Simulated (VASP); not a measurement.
# LuVO4 (I4_1/amd) in VASP: a series of runs

Runs on LuVO4. Level: PBEsol. Tasks: single point.

All numbers are computed with VASP 6.6.1; they aren't measurements. Logs are shortened: lines on timing, memory, paths and dates and some standing lists are left out, and cuts for length are marked.

### Step 1. The cell of the first run

The structure is tetragonal, space group I4_1/amd (No. 141). The conventional cell has a = 6.689 Å, b = 6.689 Å, c = 5.963 Å, α = 90.00°, β = 90.00°, γ = 90.00°. Lu (site symmetry -4m2) has 8 O at 2.11 to 2.30 Å within 2.8 Å. V (site symmetry -4m2) has 4 O at 1.67 Å within 2.2 Å. O (site symmetry m) has 1 V at 1.67 Å and 1 Lu at 2.11 Å within 2.2 Å.

### Step 2. Single point, PBEsol (11.12 Å³/atom)

Input file INCAR:

```
PREC     = Accurate       # precision mode
ENCUT    = 520            # plane-wave cutoff, eV
EDIFF    = 1E-6           # SCF threshold, eV
ISMEAR   = 0              # smearing method
SIGMA    = 0.05           # smearing width, eV
LREAL    = F              # projectors in reciprocal space
LASPH    = T              # aspherical terms in the spheres
NELM     = 60             # most SCF steps
ALGO     = Normal         # electronic algorithm
ISIF     = 2              # what is computed and relaxed
LWAVE    = F              # write WAVECAR
LCHARG   = T              # write CHGCAR
GGA      = PS             # functional
LELF     = T              # ELF
LVHAR    = T            
NBANDS   = 74             # bands
```

Input file KPOINTS:

```
regular mesh
0
Gamma
  6 6 6
```

Input file POSCAR:

```
LuVO4
1.0
   -3.3445279399      3.3445279399      2.9814854452
    3.3445279399     -3.3445279399      2.9814854452
    3.3445279399      3.3445279399     -2.9814854452
Lu V O
2 2 8
Direct
    0.7500000000      0.2500000000      0.5000000000
    0.0000000000      0.0000000000      0.0000000000
    0.5000000000      0.5000000000      0.0000000000
    0.2500000000      0.7500000000      0.5000000000
    0.5129266678      0.3211762159      0.1917504519
    0.0711762159      0.3794257641      0.3082495481
    0.1294257641      0.3211762159      0.8082495481
    0.0711762159      0.7629266678      0.6917504519
    0.2370733322      0.9288237841      0.3082495481
    0.6788237841      0.4870733322      0.8082495481
    0.6205742359      0.9288237841      0.6917504519
    0.6788237841      0.8705742359      0.1917504519
```

Potentials or basis: VASP PAW PBE potentials, release 64 (Lu, V_sv, O).

On the command line:

```
$ cat potpaw_PBE.64/Lu/POTCAR potpaw_PBE.64/V_sv/POTCAR potpaw_PBE.64/O/POTCAR > POTCAR
$ mpirun -np 1 vasp_std > vasp.out
```

OUTCAR:

```text
PREC = Accurate
   ENCUT = 520
   EDIFF = 1E-6
   ISMEAR = 0
   LREAL = F
   LASPH = T
   NELM = 60
   ISIF = 2
   GGA = PS

 ion  position               nearest neighbor table
   1  0.750  0.250  0.500-   5 2.11  10 2.11   7 2.11  12 2.11   8 2.30   9 2.30   6 2.30  11 2.30
                             4 2.98   4 2.98   2 3.66   2 3.66   2 3.66   2 3.66
   2  0.000  0.000  0.000-   8 2.11   9 2.11   6 2.11  11 2.11   5 2.30  10 2.30  12 2.30   7 2.30
                             3 2.98   3 2.98   1 3.66   1 3.66   1 3.66   1 3.66
   3  0.500  0.500  0.000-   7 1.67  12 1.67  10 1.67   5 1.67   2 2.98   2 2.98
   4  0.250  0.750  0.500-   6 1.67  11 1.67   9 1.67   8 1.67   1 2.98   1 2.98
   5  0.513  0.321  0.192-   3 1.67   1 2.11   2 2.30
   6  0.071  0.379  0.308-   4 1.67   2 2.11   1 2.30
   7  0.129  0.321  0.808-   3 1.67   1 2.11   2 2.30
   8  0.071  0.763  0.692-   4 1.67   2 2.11   1 2.30
   9  0.237  0.929  0.308-   4 1.67   2 2.11   1 2.30
  10  0.679  0.487  0.808-   3 1.67   1 2.11   2 2.30
  11  0.621  0.929  0.692-   4 1.67   2 2.11   1 2.30
  12  0.679  0.871  0.192-   3 1.67   1 2.11   2 2.30

  LATTYP: Found a body centered tetragonal cell.
 ALAT       =     6.6890558798
 C/A-ratio  =     0.8914517979

  Lattice vectors:

 A1 = (  -3.3445279399,   3.3445279399,   2.9814854452)
 A2 = (   3.3445279399,  -3.3445279399,   2.9814854452)
 A3 = (   3.3445279399,   3.3445279399,  -2.9814854452)

Analysis of symmetry for initial positions (statically):
=====================================================================
 Subroutine PRICEL returns:
 Original cell was already a primitive cell.

 Routine SETGRP: Setting up the symmetry group for a
 body centered tetragonal supercell.

 Subroutine GETGRP returns: Found 16 space group operations
 (whereof  8 operations were pure point group operations)
 out of a pool of 16 trial point group operations.

The static configuration has the point symmetry D_2d.
 The point group associated with its full space group is D_4h.

Analysis of symmetry for dynamics (positions and initial velocities):
=====================================================================
 Subroutine PRICEL returns:
 Original cell was already a primitive cell.

 Routine SETGRP: Setting up the symmetry group for a
 body centered tetragonal supercell.

 Subroutine GETGRP returns: Found 16 space group operations
 (whereof  8 operations were pure point group operations)
 out of a pool of 16 trial point group operations.

The dynamic configuration has the point symmetry D_2d.
 The point group associated with its full space group is D_4h.

 Subroutine INISYM returns: Found 16 space group operations
 (whereof  8 operations are pure point group operations),
 and found     1 'primitive' translations

----------------------------------------------------------------------------------------

                                     Primitive cell

  volume of cell :     133.4020

  direct lattice vectors                    reciprocal lattice vectors
    -3.344527940  3.344527940  2.981485445     0.000000000  0.149497929  0.167701640
     3.344527940 -3.344527940  2.981485445     0.149497929  0.000000000  0.167701640
     3.344527940  3.344527940 -2.981485445     0.149497929  0.149497929  0.000000000

  length of vectors
     5.591152810  5.591152810  5.591152810     0.224663016  0.224663016  0.211421999

  position of ions in fractional coordinates (direct lattice)
     0.750000000  0.250000000  0.500000000
     0.000000000  0.000000000  0.000000000
     0.500000000  0.500000000  0.000000000
     0.250000000  0.750000000  0.500000000
     0.512926668  0.321176216  0.191750452
     0.071176216  0.379425764  0.308249548
     0.129425764  0.321176216  0.808249548
     0.071176216  0.762926668  0.691750452
     0.237073332  0.928823784  0.308249548
     0.678823784  0.487073332  0.808249548
     0.620574236  0.928823784  0.691750452
     0.678823784  0.870574236  0.191750452

  ion indices of the primitive-cell ions
   primitive index   ion index
                 1           1
                 2           2
                 3           3
                 4           4
                 5           5
                 6           6
                 7           7
                 8           8
                 9           9
                10          10
                11          11
                12          12

----------------------------------------------------------------------------------------

 KPOINTS: regular mesh

Automatic generation of k-mesh.
 Grid dimensions read from file:
 generate k-points for:    6    6    6

 Generating k-lattice:

  Cartesian coordinates                     Fractional coordinates (reciprocal lattice)
     0.000000000  0.024916321  0.027950273     0.166666667  0.000000000  0.000000000
     0.024916321  0.000000000  0.027950273     0.000000000  0.166666667  0.000000000
     0.024916321  0.024916321  0.000000000     0.000000000  0.000000000  0.166666667

  Length of vectors
     0.037443836  0.037443836  0.035237000

  Shift w.r.t. Gamma in fractional coordinates (k-lattice)
     0.000000000  0.000000000  0.000000000

 Subroutine IBZKPT returns following result:
 ===========================================

 Found     30 irreducible k-points:

 Following reciprocal coordinates:
            Coordinates               Weight
  0.000000  0.000000  0.000000      1.000000
  0.166667 -0.000000  0.000000      8.000000
  0.333333  0.000000 -0.000000      8.000000
  0.500000 -0.000000  0.000000      4.000000
  0.166667  0.166667  0.000000      8.000000
  0.333333  0.166667 -0.000000     16.000000
[... 16 lines left out ...]
 -0.333333 -0.333333  0.166667      8.000000
 -0.166667 -0.333333  0.166667      8.000000
 [... further k-points ...]
   k-points           NKPTS =     30   k-points in BZ     NKDIM =     30   number of bands    NBANDS=     74
   number of dos      NEDOS =    301   number of ions     NIONS =     12
   total plane-waves  NPLWV =  74088
   dimension x,y,z NGX =    42 NGY =   42 NGZ =   42
   dimension x,y,z NGXF=    84 NGYF=   84 NGZF=   84
   ions per type =               2   2   8
   NGX,Y,Z   is equivalent  to a cutoff of  12.49, 12.49, 12.49 a.u.
   NGXF,Y,Z  is equivalent  to a cutoff of  24.98, 24.98, 24.98 a.u.
 SYSTEM =  unknown system
   PREC   = accura    normal or accurate (medium, high low for compatibility)
   ISTART =      0    job   : 0-new  1-cont  2-samecut
   ICHARG =      2    charge: 1-file 2-atom 10-const
   ISPIN  =      1    spin polarized calculation?
   LNONCOLLINEAR =      F non collinear calculations
   LSORBIT =      F    spin-orbit coupling
   LASPH  =      T    aspherical Exc in radial PAW
   ENCUT  =  520.0 eV  38.22 Ry    6.18 a.u.  10.40 10.40 10.40*2*pi/ulx,y,z
   NELM   =     60;   NELMIN=  2; NELMDL= -5     # of ELM steps
   EDIFF  = 0.1E-05   stopping-criterion for ELM
   LREAL  =      F    real-space projection
   EDIFFG = 0.1E-04   stopping-criterion for IOM
   NSW    =      0    number of steps for IOM
   IBRION =     -1    ionic relax: 0-MD 1-quasi-New 2-CG
   NFREE  =      0    steps in history (QN), initial steepest desc. (CG)
   ISIF   =      2    stress and relaxation
   ISYM   =      2    0-nonsym 1-usesym 2-fastsym
   POTIM  = 0.5000    time-step for ionic-motion
   TEBEG  =    0.0;   TEEND  =   0.0 temperature during run
   PSTRESS=    0.0 pullay stress
   NELECT =     124.0000    total number of electrons
   NUPDOWN=      -1.0000    fix difference up-down
   EMIN   =  10.00;   EMAX   =-10.00  energy-range for DOS
   EFERMI =   0.00;   METHOD = LEGACY
   ISMEAR =     0;   SIGMA  =   0.05  broadening in eV -4-tet -1-fermi 0-gaus
   EFERMI_NEDOS =   21; number of points for ismear=-14 and -15
   IALGO  =     38    algorithm
   IMIX   =      4    mixing-type and parameters
     AMIX     =   0.40;   BMIX     =  1.00
     AMIX_MAG =   1.60;   BMIX_MAG =  1.00
  volume/ion in A,a.u.               =      11.12        75.02
  Fermi-wavevector in a.u.,A,eV,Ry     =   1.597698  3.019211 34.730748  2.552638
  Thomas-Fermi vector in A             =   2.695263
   LORBIT       =      0    0 simple, 1 ext, 2 COOP (PROOUT), +10 PAW based schemes
   GGA     = PS    functional components
   LHFCALC =     F    Hartree Fock is set to
   AEXX    =    0.0000 exact exchange contribution
   IVDW    =     0    specifies the selected vdW correction
   LEPSILON=     F    determine dielectric tensor
   LRPA    =     F    only Hartree local field effects (RPA)
 non-spin polarized calculation
 Gauss-broadening in eV      SIGMA  =   0.05
  energy-cutoff  :      520.00
  volume of cell :      133.40
 maximum number of plane-waves:      3631
 NGX is ok and might be reduce to    42
   NGX = 21   NGY = 21   NGZ = 21

 number of electron     123.9999931 magnetization

 Free energy of the ion-electron system (eV)
  ---------------------------------------------------
  ext. energy  EPLUGINS =         0.00000000
  ---------------------------------------------------
  free energy    TOTEN  =      -105.64200010 eV

  energy without entropy =     -105.64200010  energy(sigma->0) =     -105.64200010

 E-fermi :   2.4375     XC(G=0): -11.7616

 val. band max:        2.0821249351   @ k =  -0.1667  -0.1667   0.1667
 cond. band min:       5.0196693640   @ k =   0.0000   0.0000   0.0000
 fundamental gap:      2.9375444289
 Fermi energy:         2.4375097916

 k-point     1 :       0.0000    0.0000    0.0000
  band No.  band energies     occupation
      1     -61.1273      2.00000
      2     -61.1255      2.00000
      3     -50.2276      2.00000
      4     -50.2133      2.00000
      5     -35.4774      2.00000
      6     -35.4767      2.00000
[... 66 lines left out ...]
     73       8.8127      0.00000
     74      10.6446      0.00000
[... 1769 lines left out ...]
     73      10.2684      0.00000
     74      10.9587      0.00000

 [... further k-points ...]

------------------------ aborting loop because EDIFF is reached ----------------------------------------

  FORCE on cell =-STRESS in cart. coord.  units (eV):
  Direction    XX          YY          ZZ          XY          YZ          ZX
  --------------------------------------------------------------------------------------
  -------------------------------------------------------------------------------------
  Total       22.5819591     22.5819591     22.7368409      0.0000000      0.0000000      0.0000000
  in kB      271.2125966    271.2125966    273.0727494      0.0000000      0.0000000      0.0000000
  external PRESSURE =     271.8326475 kB  Pullay stress =       0.0000000 kB

 VOLUME and BASIS-vectors are now :
 -----------------------------------------------------------------------------
  energy-cutoff  :      520.00
  volume of cell :      133.40
      direct lattice vectors                 reciprocal lattice vectors
    -3.344527940  3.344527940  2.981485445     0.000000000  0.149497929  0.167701640
     3.344527940 -3.344527940  2.981485445     0.149497929  0.000000000  0.167701640
     3.344527940  3.344527940 -2.981485445     0.149497929  0.149497929  0.000000000

 POSITION                                       TOTAL-FORCE (eV/Angst)
 -----------------------------------------------------------------------------------
      0.00000      3.34453      1.49074         0.000000      0.000000     -0.000000
      0.00000      0.00000      0.00000        -0.000000      0.000000     -0.000000
      0.00000      0.00000      2.98149        -0.000000      0.000000     -0.000000
      3.34453      0.00000      1.49074         0.000000      0.000000     -0.000000
     -0.00000      1.28263      1.91516        -0.000000      0.074979     -0.068841
      2.06190     -0.00000      0.42442        -0.074979      0.000000     -0.068841
      3.34453      2.06190     -1.06632         0.000000     -0.074979     -0.068841
      4.62716      0.00000      0.42442         0.074979     -0.000000     -0.068841
      3.34453     -1.28263      2.55706         0.000000     -0.074979      0.068841
      2.06190      3.34453      1.06632        -0.074979      0.000000      0.068841
      3.34453      1.28263      2.55706        -0.000000      0.074979      0.068841
      1.28263      0.00000      4.04781         0.074979      0.000000      0.068841
 -----------------------------------------------------------------------------------
    total drift:                               -0.000000      0.000000      0.000000

  FREE ENERGIE OF THE ION-ELECTRON SYSTEM (eV)
  ---------------------------------------------------
  free  energy   TOTEN  =      -105.6420000996 eV

  energy  without entropy=     -105.6420000996  energy(sigma->0) =     -105.64200010
```

It took 8.6 min on 1 thread of Intel Xeon Platinum 8259CL at 2.50GHz (Skylake/Cascade Lake), shared host; peak memory 0.42 GiB.

Results:

```yaml
Free_energy: -105.6420 eV
Pressure: 27.2 GPa
Largest_force: 0.102 eV/Å
Band_gap_on_the_k_mesh: 2.94 eV (least direct gap 2.95 eV)
```

Forces on the atoms (eV/Å):
```
Lu   0.000  0.000  0.000
Lu   0.000  0.000  0.000
V    0.000  0.000  0.000
V    0.000  0.000  0.000
O    0.000  0.075 -0.069
O   -0.075  0.000 -0.069
O    0.000 -0.075 -0.069
O    0.075  0.000 -0.069
O    0.000 -0.075  0.069
O   -0.075  0.000  0.069
O    0.000  0.075  0.069
O    0.075  0.000  0.069
```

Stress tensor (GPa, compression positive):
```
27.12  0.00  0.00
 0.00 27.12  0.00
 0.00  0.00 27.31
```

Caveat: the cell stands under pressure; the PAW data sets were made with another functional, which shifts forces and pressure a little; spin-orbit coupling is left out, which moves the levels of the heavy elements.

(Continued in part 2 of 2.)
